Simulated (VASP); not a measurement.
# NbB2 (P6/mmm) in VASP: a series of runs

NbB2 is run at these levels: PBEsol; tasks: single point, relaxation of cell and atoms.

All numbers are computed with VASP 6.6.1; they aren't measurements. Logs are shortened: lines on timing, memory, paths and dates and some standing lists are left out, and cuts for length are marked.

## 1. The cell of the first run

Symmetry: P6/mmm, No. 191, hexagonal system. The conventional cell has a = 3.093 Å, b = 3.093 Å, c = 3.295 Å, α = 90.00°, β = 90.00°, γ = 120.00°. Nb (site symmetry 6/mmm) has 12 B at 2.43 Å and 8 Nb at 3.09 to 3.29 Å within 3.3 Å. Within 2.5 Å of B (site symmetry -6m2) lie 3 B at 1.79 Å and 6 Nb at 2.43 Å.

## 2. Single point, PBEsol

The input, INCAR:

```
SYSTEM = NbB2
  PREC = Accurate
  ENCUT = 500
  EDIFF = 1E-6
  ISMEAR = 0
  SIGMA = 0.1
  LREAL = .FALSE.
  LASPH = .TRUE.
  NELM = 120
  ALGO = Normal
  ISIF = 2
  LWAVE = .FALSE.
  LCHARG = .FALSE.
  GGA = PS
  NBANDS = 16
  GGA_COMPAT = .FALSE.
```

The input, KPOINTS:

```
regular mesh
0
G
  15 15 14
  0 0 0
```

The input, POSCAR:

```
NbB2
1.0
    3.0931947516      0.0000000000      0.0000000000
   -1.5465973758      2.6787852337      0.0000000000
    0.0000000000      0.0000000000      3.2949705604
Nb B
1 2
Direct
    0.0000000000      0.0000000000      0.0000000000
    0.3333333333      0.6666666667      0.5000000000
    0.6666666667      0.3333333333      0.5000000000
```

Potentials or basis: VASP PAW PBE potentials, release 64 (Nb_sv, B).

The run is started by

```bash
> cat potpaw_PBE.64/Nb_sv/POTCAR potpaw_PBE.64/B/POTCAR > POTCAR
> mpirun -np 1 vasp_std > vasp.out
```

OUTCAR:

```text
SYSTEM = NbB2
   PREC = Accurate
   ENCUT = 500
   EDIFF = 1E-6
   ISMEAR = 0
   LREAL = .FALSE.
   LASPH = .TRUE.
   NELM = 120
   ISIF = 2
   GGA = PS

 ion  position               nearest neighbor table
   1  0.000  0.000  0.000-   2 2.43   3 2.43   2 2.43   3 2.43   2 2.43   2 2.43   3 2.43   3 2.43
                             3 2.43   3 2.43   2 2.43   2 2.43
   2  0.333  0.667  0.500-   3 1.79   3 1.79   3 1.79   1 2.43   1 2.43   1 2.43   1 2.43   1 2.43
                             1 2.43
   3  0.667  0.333  0.500-   2 1.79   2 1.79   2 1.79   1 2.43   1 2.43   1 2.43   1 2.43   1 2.43
                             1 2.43

  LATTYP: Found a hexagonal cell.
 ALAT       =     3.0931947516
 C/A-ratio  =     1.0652321709

  Lattice vectors:

 A1 = (   3.0931947516,   0.0000000000,   0.0000000000)
 A2 = (  -1.5465973758,   2.6787852337,   0.0000000000)
 A3 = (   0.0000000000,   0.0000000000,   3.2949705604)

Analysis of symmetry for initial positions (statically):
=====================================================================
 Subroutine PRICEL returns:
 Original cell was already a primitive cell.

 Routine SETGRP: Setting up the symmetry group for a
 hexagonal supercell.

 Subroutine GETGRP returns: Found 24 space group operations
 (whereof 24 operations were pure point group operations)
 out of a pool of 24 trial point group operations.

The static configuration has the point symmetry D_6h.

Analysis of symmetry for dynamics (positions and initial velocities):
=====================================================================
 Subroutine PRICEL returns:
 Original cell was already a primitive cell.

 Routine SETGRP: Setting up the symmetry group for a
 hexagonal supercell.

 Subroutine GETGRP returns: Found 24 space group operations
 (whereof 24 operations were pure point group operations)
 out of a pool of 24 trial point group operations.

The dynamic configuration has the point symmetry D_6h.

 Subroutine INISYM returns: Found 24 space group operations
 (whereof 24 operations are pure point group operations),
 and found     1 'primitive' translations

----------------------------------------------------------------------------------------

                                     Primitive cell

  volume of cell :      27.3021

  direct lattice vectors                    reciprocal lattice vectors
     3.093194752  0.000000000  0.000000000     0.323290346  0.186651768  0.000000000
    -1.546597376  2.678785234  0.000000000     0.000000000  0.373303536  0.000000000
     0.000000000  0.000000000  3.294970560     0.000000000  0.000000000  0.303492848

  length of vectors
     3.093194752  3.093194752  3.294970560     0.373303536  0.373303536  0.303492848

  position of ions in fractional coordinates (direct lattice)
     0.000000000  0.000000000  0.000000000
     0.333333333  0.666666667  0.500000000
     0.666666667  0.333333333  0.500000000

  ion indices of the primitive-cell ions
   primitive index   ion index
                 1           1
                 2           2
                 3           3

----------------------------------------------------------------------------------------

 KPOINTS: regular mesh

Automatic generation of k-mesh.
 Grid dimensions read from file:
 generate k-points for:   15   15   14

 Generating k-lattice:

  Cartesian coordinates                     Fractional coordinates (reciprocal lattice)
     0.021552690  0.012443451  0.000000000     0.066666667 -0.000000000  0.000000000
     0.000000000  0.024886902  0.000000000     0.000000000  0.066666667  0.000000000
     0.000000000  0.000000000  0.021678061     0.000000000  0.000000000  0.071428571

  Length of vectors
     0.024886902  0.024886902  0.021678061

  Shift w.r.t. Gamma in fractional coordinates (k-lattice)
     0.000000000  0.000000000  0.000000000

 Subroutine IBZKPT returns following result:
 ===========================================

 Found    216 irreducible k-points:

 Following reciprocal coordinates:
            Coordinates               Weight
  0.000000  0.000000  0.000000      1.000000
  0.066667  0.000000  0.000000      6.000000
  0.133333 -0.000000  0.000000      6.000000
  0.200000 -0.000000  0.000000      6.000000
  0.266667 -0.000000  0.000000      6.000000
  0.333333 -0.000000  0.000000      6.000000
[... 16 lines left out ...]
  0.333333  0.200000  0.000000     12.000000
  0.400000  0.200000  0.000000      6.000000
 [... further k-points ...]
   k-points           NKPTS =    216   k-points in BZ     NKDIM =    216   number of bands    NBANDS=     16
   number of dos      NEDOS =    301   number of ions     NIONS =      3
   total plane-waves  NPLWV =  13824
   dimension x,y,z NGX =    24 NGY =   24 NGZ =   24
   dimension x,y,z NGXF=    48 NGYF=   48 NGZF=   48
   ions per type =               1   2
   NGX,Y,Z   is equivalent  to a cutoff of  12.90, 12.90, 12.11 a.u.
   NGXF,Y,Z  is equivalent  to a cutoff of  25.80, 25.80, 24.22 a.u.
 SYSTEM =  NbB2
   PREC   = accura    normal or accurate (medium, high low for compatibility)
   ISTART =      0    job   : 0-new  1-cont  2-samecut
   ICHARG =      2    charge: 1-file 2-atom 10-const
   ISPIN  =      1    spin polarized calculation?
   LNONCOLLINEAR =      F non collinear calculations
   LSORBIT =      F    spin-orbit coupling
   LASPH  =      T    aspherical Exc in radial PAW
   ENCUT  =  500.0 eV  36.75 Ry    6.06 a.u.   5.64  5.64  6.01*2*pi/ulx,y,z
   NELM   =    120;   NELMIN=  2; NELMDL= -5     # of ELM steps
   EDIFF  = 0.1E-05   stopping-criterion for ELM
   LREAL  =      F    real-space projection
   EDIFFG = 0.1E-04   stopping-criterion for IOM
   NSW    =      0    number of steps for IOM
   IBRION =     -1    ionic relax: 0-MD 1-quasi-New 2-CG
   NFREE  =      0    steps in history (QN), initial steepest desc. (CG)
   ISIF   =      2    stress and relaxation
   ISYM   =      2    0-nonsym 1-usesym 2-fastsym
   POTIM  = 0.5000    time-step for ionic-motion
   TEBEG  =    0.0;   TEEND  =   0.0 temperature during run
   PSTRESS=    0.0 pullay stress
   NELECT =      19.0000    total number of electrons
   NUPDOWN=      -1.0000    fix difference up-down
   EMIN   =  10.00;   EMAX   =-10.00  energy-range for DOS
   EFERMI =   0.00;   METHOD = LEGACY
   ISMEAR =     0;   SIGMA  =   0.10  broadening in eV -4-tet -1-fermi 0-gaus
   EFERMI_NEDOS =   21; number of points for ismear=-14 and -15
   IALGO  =     38    algorithm
   IMIX   =      4    mixing-type and parameters
     AMIX     =   0.40;   BMIX     =  1.00
     AMIX_MAG =   1.60;   BMIX_MAG =  1.00
  volume/ion in A,a.u.               =       9.10        61.41
  Fermi-wavevector in a.u.,A,eV,Ry     =   1.450754  2.741528 28.636010  2.104687
  Thomas-Fermi vector in A             =   2.568330
   LORBIT       =      0    0 simple, 1 ext, 2 COOP (PROOUT), +10 PAW based schemes
   GGA     = PS    functional components
   LHFCALC =     F    Hartree Fock is set to
   AEXX    =    0.0000 exact exchange contribution
   IVDW    =     0    specifies the selected vdW correction
   LEPSILON=     F    determine dielectric tensor
   LRPA    =     F    only Hartree local field effects (RPA)
 non-spin polarized calculation
 Gauss-broadening in eV      SIGMA  =   0.10
  energy-cutoff  :      500.00
  volume of cell :       27.30
 maximum number of plane-waves:       721
 NGX is ok and might be reduce to    24
   NGX = 11   NGY = 11   NGZ = 13

 number of electron      19.0000000 magnetization

 Free energy of the ion-electron system (eV)
  ---------------------------------------------------
  ext. energy  EPLUGINS =         0.00000000
  ---------------------------------------------------
  free energy    TOTEN  =       -27.40749321 eV

  energy without entropy =      -27.40276395  energy(sigma->0) =      -27.40512858

 E-fermi :  12.6444     XC(G=0): -13.2372

 val. band max:       12.6391286394   @ k =   0.2000  -0.0000   0.1429
 cond. band min:      12.6627607161   @ k =   0.3333   0.3333   0.0000
 fundamental gap:      0.0236320767
 Fermi energy:        12.6444451562

 k-point     1 :       0.0000    0.0000    0.0000
  band No.  band energies     occupation
      1     -43.0060      2.00000
      2     -19.2164      2.00000
      3     -18.7624      2.00000
      4     -18.7624      2.00000
      5      -1.7238      2.00000
      6       8.2391      2.00000
[... 8 lines left out ...]
     15      16.9065      0.00000
     16      16.9988      0.00000

 k-point     2 :       0.0667    0.0000    0.0000
  band No.  band energies     occupation
      1     -43.0020      2.00000
      2     -19.2106      2.00000
      3     -18.7978      2.00000
      4     -18.7703      2.00000
      5      -1.6311      2.00000
      6       8.0039      2.00000
[... 8 lines left out ...]
     15      17.4538      0.00000
     16      17.6425      0.00000

 k-point     3 :       0.1333   -0.0000    0.0000
  band No.  band energies     occupation
      1     -42.9907      2.00000
      2     -19.1943      2.00000
      3     -18.8968      2.00000
      4     -18.7926      2.00000
      5      -1.3597      2.00000
      6       7.3934      2.00000
[... 8 lines left out ...]
     15      18.3244      0.00000
     16      18.9145      0.00000

 k-point     4 :       0.2000   -0.0000    0.0000
  band No.  band energies     occupation
      1     -42.9740      2.00000
      2     -19.1701      2.00000
      3     -19.0400      2.00000
      4     -18.8252      2.00000
      5      -0.9274      2.00000
      6       6.5800      2.00000
[... 8 lines left out ...]
     15      18.8438      0.00000
     16      19.6908      0.00000
[... 324 lines left out ...]
 k-point    22 :       0.2667    0.2000    0.0000
  band No.  band energies     occupation
      1     -42.9182      2.00000
      2     -19.3867      2.00000
      3     -19.0893      2.00000
      4     -19.0484      2.00000
      5       1.2120      2.00000
      6       4.4868      2.00000
[... 8 lines left out ...]
     15      20.0908      0.00000
     16      22.1722      0.00000

 k-point    23 :       0.3333    0.2000    0.0000
  band No.  band energies     occupation
      1     -42.9089      2.00000
      2     -19.4304      2.00000
      3     -19.0974      2.00000
      4     -19.0759      2.00000
      5       2.0056      2.00000
      6       3.7366      2.00000
[... 8 lines left out ...]
     15      20.7066      0.00000
     16      22.0799      0.00000

 k-point    24 :       0.4000    0.2000    0.0000
  band No.  band energies     occupation
      1     -42.9057      2.00000
      2     -19.4451      2.00000
      3     -19.1153      2.00000
      4     -19.0711      2.00000
      5       2.6995      2.00000
      6       3.0473      2.00000
[... 8 lines left out ...]
     15      21.1763      0.00000
     16      21.8601      0.00000

 [... further k-points ...]

------------------------ aborting loop because EDIFF is reached ----------------------------------------

  FORCE on cell =-STRESS in cart. coord.  units (eV):
  Direction    XX          YY          ZZ          XY          YZ          ZX
  --------------------------------------------------------------------------------------
  -------------------------------------------------------------------------------------
  Total       -0.0195615     -0.0195615     -0.0625699      0.0000000      0.0000000     -0.0000000
  in kB       -1.1479294     -1.1479294     -3.6718043      0.0000000      0.0000000     -0.0000000
  external PRESSURE =      -1.9892210 kB  Pullay stress =       0.0000000 kB

 VOLUME and BASIS-vectors are now :
 -----------------------------------------------------------------------------
  energy-cutoff  :      500.00
  volume of cell :       27.30
      direct lattice vectors                 reciprocal lattice vectors
     3.093194752  0.000000000  0.000000000     0.323290346  0.186651768  0.000000000
    -1.546597376  2.678785234  0.000000000     0.000000000  0.373303536  0.000000000
     0.000000000  0.000000000  3.294970560     0.000000000  0.000000000  0.303492848

 POSITION                                       TOTAL-FORCE (eV/Angst)
 -----------------------------------------------------------------------------------
      0.00000      0.00000      0.00000         0.000000      0.000000      0.000000
     -0.00000      1.78586      1.64749         0.000000     -0.000000      0.000000
      1.54660      0.89293      1.64749        -0.000000      0.000000     -0.000000
 -----------------------------------------------------------------------------------
    total drift:                               -0.000000      0.000000      0.000000

  FREE ENERGIE OF THE ION-ELECTRON SYSTEM (eV)
  ---------------------------------------------------
  free  energy   TOTEN  =       -27.4074932122 eV

  energy  without entropy=      -27.4027639470  energy(sigma->0) =      -27.40512858
```

Run time: 2.1 min. Hardware: 1 thread of Intel Xeon 8259CL, shared host; peak memory 0.21 GiB.

What came out:

```yaml
Free_energy: -27.4075 eV
Pressure: -0.2 GPa
Band_gap_on_the_k_mesh: zero (an odd number of electrons rules out a gap without spin polarisation)
```

Caveat: the PAW data sets were made with another functional, which shifts forces and pressure a little.

## 3. Relaxation of cell and atoms, PBEsol

This run uses another cell than the first one, of 9.28 Å³/atom.

The input, INCAR:

```
SYSTEM = NbB2
ALGO = Normal
EDIFF = 1E-7
EDIFFG = -0.005
ENCUT = 500
GGA = PS
GGA_COMPAT = .FALSE.
IBRION = 2
ISIF = 3
ISMEAR = 0
LASPH = .TRUE.
LCHARG = .FALSE.
LREAL = .FALSE.
LWAVE = .FALSE.
NELM = 120
NELMIN = 4
NSW = 70
PREC = Accurate
SIGMA = 0.1
```

The input, KPOINTS:

```
k-points
0
G
  15 15 14
  0 0 0
```

The input, POSCAR:

```
NbB2
1.0
    3.1063518942      0.0000000000      0.0000000000
   -1.5531759471      2.6901796534      0.0000000000
    0.0000000000      0.0000000000      3.3330038076
Nb B
1 2
Direct
    0.0000000000      0.0000000000      0.0000000000
    0.3333333333      0.6666666667      0.5000000000
    0.6666666667      0.3333333333      0.5000000000
```

Potentials or basis: VASP PAW PBE potentials, release 64 (Nb_sv, B).

The run is started by

```bash
> cat potpaw_PBE.64/Nb_sv/POTCAR potpaw_PBE.64/B/POTCAR > POTCAR
> mpirun -np 1 vasp_std > vasp.out
```

Run time: 8.5 min. Hardware: 1 thread of Intel Xeon 8259CL, shared host; peak memory 0.21 GiB.

It converged, with:

```
Free energy                           : -27.4079 eV
Relaxed volume                        : 9.09 Å³/atom
Relaxed cell                          : a = 3.093 Å, b = 3.093 Å, c = 3.292 Å, α = 90.00°, β = 90.00°, γ = 120.00°
Space group after relaxing (to 0.1 Å) : P6/mmm (No. 191)
Energy gained by relaxing             : 3.8 meV/atom
Ionic steps                           : 9
Pressure after relaxing               : 0.0 GPa
Band gap on the k mesh                : zero (an odd number of electrons rules out a gap without spin polarisation)
```

The path:
| step | energy change (eV) | largest force (eV/Å) | pressure (GPa) | volume (Å³) |
| --- | --- | --- | --- | --- |
| 1 | 0.0000 | 0.0000 | -5.87 | 27.85 |
| 2 | 0.0110 | 0.0000 | 9.36 | 26.50 |
| 3 | -0.0109 | 0.0000 | 0.08 | 27.28 |
| 4 | -0.0109 | 0.0000 | 0.20 | 27.27 |
| 5 | -0.0115 | 0.0000 | 0.13 | 27.27 |
| 6 | -0.0115 | 0.0000 | 0.10 | 27.27 |
| 7 | -0.0115 | 0.0000 | 0.10 | 27.27 |
| 8 | -0.0115 | 0.0000 | -0.13 | 27.29 |
| 9 | -0.0115 | 0.0000 | 0.00 | 27.28 |

Final structure:
```
CELL_PARAMETERS angstrom
3.09348 0.00000 0.00000
-1.54674 2.67903 0.00000
0.00000 0.00000 3.29185
ATOMIC_POSITIONS crystal
Nb 0.00000 0.00000 0.00000
B 0.33333 0.66667 0.50000
B 0.66667 0.33333 0.50000
```

Levels at points of the mesh, in eV from the Fermi level:
```tsv
k point	band 7	band 8	band 9	band 10	band 11	band 12
(0.00, 0.00, 0.00)	-4.42	-4.38	-3.13	1.26	1.26	3.21
(0.00, 0.00, 0.50)	-2.02	-2.02	-1.86	-1.86	-1.21	-1.21
```

Caveat: the highest band is partly filled, so the run has too few bands; the PAW data sets were made with another functional, which shifts forces and pressure a little.

The gap in the log of VASP goes by the Fermi energy; the results here count the filled bands.